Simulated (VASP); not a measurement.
# LaTe (Fm-3m) in VASP: a series of runs, part 2 of 2

VASP 6.6.1. The steps go on from the part before.

### Step 4. Single point, PBEsol

This run uses another cell than the first one, of 33.32 Å³/atom.

INCAR reads:

```
SYSTEM = LaTe
PREC = Accurate ; ENCUT = 520
EDIFF = 1E-6 ; ISMEAR = 0
SIGMA = 0.1 ; LREAL = .FALSE.
LASPH = .TRUE. ; NELM = 100
ALGO = Normal ; ISIF = 2
LWAVE = .FALSE. ; LCHARG = .TRUE.
GGA = PS ; LELF = .TRUE.
LVHAR = .TRUE. ; NBANDS = 16
```

KPOINTS reads:

```
regular mesh
0
G
  6 6 6
  0 0 0
```

POSCAR reads:

```
LaTe
1.0
    0.0000000000      3.2180000000      3.2180000000
    3.2180000000      0.0000000000      3.2180000000
    3.2180000000      3.2180000000      0.0000000000
La Te
1 1
Direct
    0.0000000000      0.0000000000      0.0000000000
    0.5000000000      0.5000000000      0.5000000000
```

Potentials or basis: VASP PAW PBE potentials, release 64 (La, Te).

Command:

```console
cat potpaw_PBE.64/La/POTCAR potpaw_PBE.64/Te/POTCAR > POTCAR
mpirun -np 1 vasp_std > vasp.out
```

OUTCAR:

```text
SYSTEM = LaTe
   PREC = Accurate
   ENCUT = 520
   EDIFF = 1E-6
   ISMEAR = 0
   LREAL = .FALSE.
   LASPH = .TRUE.
   NELM = 100
   ISIF = 2
   GGA = PS

 ion  position               nearest neighbor table
   1  0.000  0.000  0.000-   2 3.22   2 3.22   2 3.22   2 3.22   2 3.22   2 3.22
   2  0.500  0.500  0.500-   1 3.22   1 3.22   1 3.22   1 3.22   1 3.22   1 3.22

  LATTYP: Found a face centered cubic cell.
 ALAT       =     6.4360000000

  Lattice vectors:

 A1 = (   0.0000000000,   3.2180000000,   3.2180000000)
 A2 = (   3.2180000000,   0.0000000000,   3.2180000000)
 A3 = (   3.2180000000,   3.2180000000,   0.0000000000)

Analysis of symmetry for initial positions (statically):
=====================================================================
 Subroutine PRICEL returns:
 Original cell was already a primitive cell.

 Routine SETGRP: Setting up the symmetry group for a
 face centered cubic supercell.

 Subroutine GETGRP returns: Found 48 space group operations
 (whereof 48 operations were pure point group operations)
 out of a pool of 48 trial point group operations.

The static configuration has the point symmetry O_h .

Analysis of symmetry for dynamics (positions and initial velocities):
[... 153 lines left out ...]
 val. band max:        8.2468582170   @ k =   0.1667   0.0000   0.0000
 cond. band min:       8.4352581628   @ k =  -0.3333   0.3333   0.0000
 fundamental gap:      0.1883999458
 Fermi energy:         8.2880513943

 k-point     1 :       0.0000    0.0000    0.0000
  band No.  band energies     occupation
      1     -25.2167      2.00000
      2      -8.8761      2.00000
      3      -8.8761      2.00000
      4      -8.8761      2.00000
      5      -4.0982      2.00000
      6       5.9324      2.00000
[... 281 lines left out ...]
      3      -9.0377      2.00000
      4      -9.0316      2.00000
      5      -3.5364      2.00000
      6       4.4843      2.00000
[... 8 lines left out ...]
     15       9.7498      0.00000
     16      10.0973      0.00000

------------------------ aborting loop because EDIFF is reached ----------------------------------------

  FORCE on cell =-STRESS in cart. coord.  units (eV):
  Direction    XX          YY          ZZ          XY          YZ          ZX
  --------------------------------------------------------------------------------------
  -------------------------------------------------------------------------------------
  Total       -0.5497296     -0.5497296     -0.5497296      0.0000000      0.0000000      0.0000000
  in kB      -13.2151355    -13.2151355    -13.2151355      0.0000000      0.0000000      0.0000000
  external PRESSURE =     -13.2151355 kB  Pullay stress =       0.0000000 kB

 VOLUME and BASIS-vectors are now :
 -----------------------------------------------------------------------------
  energy-cutoff  :      520.00
  volume of cell :       66.65
      direct lattice vectors                 reciprocal lattice vectors
     0.000000000  3.218000000  3.218000000    -0.155376010  0.155376010  0.155376010
     3.218000000  0.000000000  3.218000000     0.155376010 -0.155376010  0.155376010
     3.218000000  3.218000000  0.000000000     0.155376010  0.155376010 -0.155376010

 POSITION                                       TOTAL-FORCE (eV/Angst)
 -----------------------------------------------------------------------------------
      0.00000      0.00000      0.00000        -0.000000      0.000000     -0.000000
      3.21800      3.21800      3.21800         0.000000     -0.000000      0.000000
 -----------------------------------------------------------------------------------
    total drift:                                0.000000      0.000000      0.000000

  FREE ENERGIE OF THE ION-ELECTRON SYSTEM (eV)
  ---------------------------------------------------
  free  energy   TOTEN  =       -12.0851875567 eV

  energy  without entropy=      -12.0824293251  energy(sigma->0) =      -12.08380844
```

stdout:

```text
POSCAR found type information on POSCAR LaTe
 POSCAR found :  2 types and       2 ions
 scaLAPACK will be used
 -----------------------------------------------------------------------------
|                                                                             |
|                                                                             |
|     You enforced a specific xc type in the INCAR file but a different       |
|     I HOPE YOU KNOW WHAT YOU ARE DOING!                                     |
|                                                                             |
 -----------------------------------------------------------------------------

 LDA part: xc-table for (Slater+PW92), standard interpolation
 POSCAR, INCAR and KPOINTS ok, starting setup
 FFT: planning ... GRIDC
 FFT: planning ... GRID_SOFT
 FFT: planning ... GRID
 WAVECAR not read
 entering main loop
```

Wall time 30 s (1 thread of AMD EPYC 7R43 (Zen 3), shared host); peak memory 0.18 GiB.

What came out:

| Item | Value |
| --- | --- |
| Free energy | -12.0852 eV |
| Pressure | -1.3 GPa |
| Band gap on the k mesh | zero (an odd number of electrons rules out a gap without spin polarisation) |

Levels at points of the mesh, in eV from the Fermi level:
| k point | band 7 | band 8 | band 9 | band 10 | band 11 | band 12 |
| --- | --- | --- | --- | --- | --- | --- |
| (0.00, 0.00, 0.00) | -2.36 | -2.36 | -0.11 | -0.11 | -0.11 | 0.56 |
| (0.50, 0.00, 0.00) | -3.96 | -3.96 | 0.75 | 1.14 | 1.14 | 1.37 |
| (0.50, 0.50, 0.00) | -2.77 | -2.77 | -1.71 | 1.24 | 1.25 | 1.33 |

Caveat: the PAW data sets were made with another functional, which shifts forces and pressure a little; spin-orbit coupling is left out, which moves the levels of the heavy elements; an odd number of electrons without spin polarisation forces a metal; a magnetic or distorted state may lie lower.

### Step 5. The runs side by side

| task | cell | k mesh | cutoff (eV) | gap on the mesh (eV) | pressure (GPa) |
| --- | --- | --- | --- | --- | --- |
| single point | a = 4.519 Å, angles 60.0°, 2 atoms | 12 × 12 × 12 | 520 | none | -0.1 |
| relaxation of cell and atoms | relaxed from a = 4.551 Å, angles 60.0°, 2 atoms | 12 × 12 × 12 | 600 | none | 0.0 |
| single point | a = 4.551 Å, angles 60.0°, 2 atoms | 6 × 6 × 6 | 520 | none | -1.3 |

Alike in all rows: level PBEsol; potentials or basis VASP PAW PBE potentials, release 64 (La, Te); no spin polarisation; smearing gaussian 0.1 eV.

Caveats: the PAW data sets were made with another functional, which shifts forces and pressure a little; spin-orbit coupling is left out, which moves the levels of the heavy elements; an odd number of electrons without spin polarisation forces a metal; a magnetic or distorted state may lie lower.

Absolute energies hang on the potentials; compare differences alone.

The gap in the log of VASP goes by the Fermi energy; the results here count the filled bands.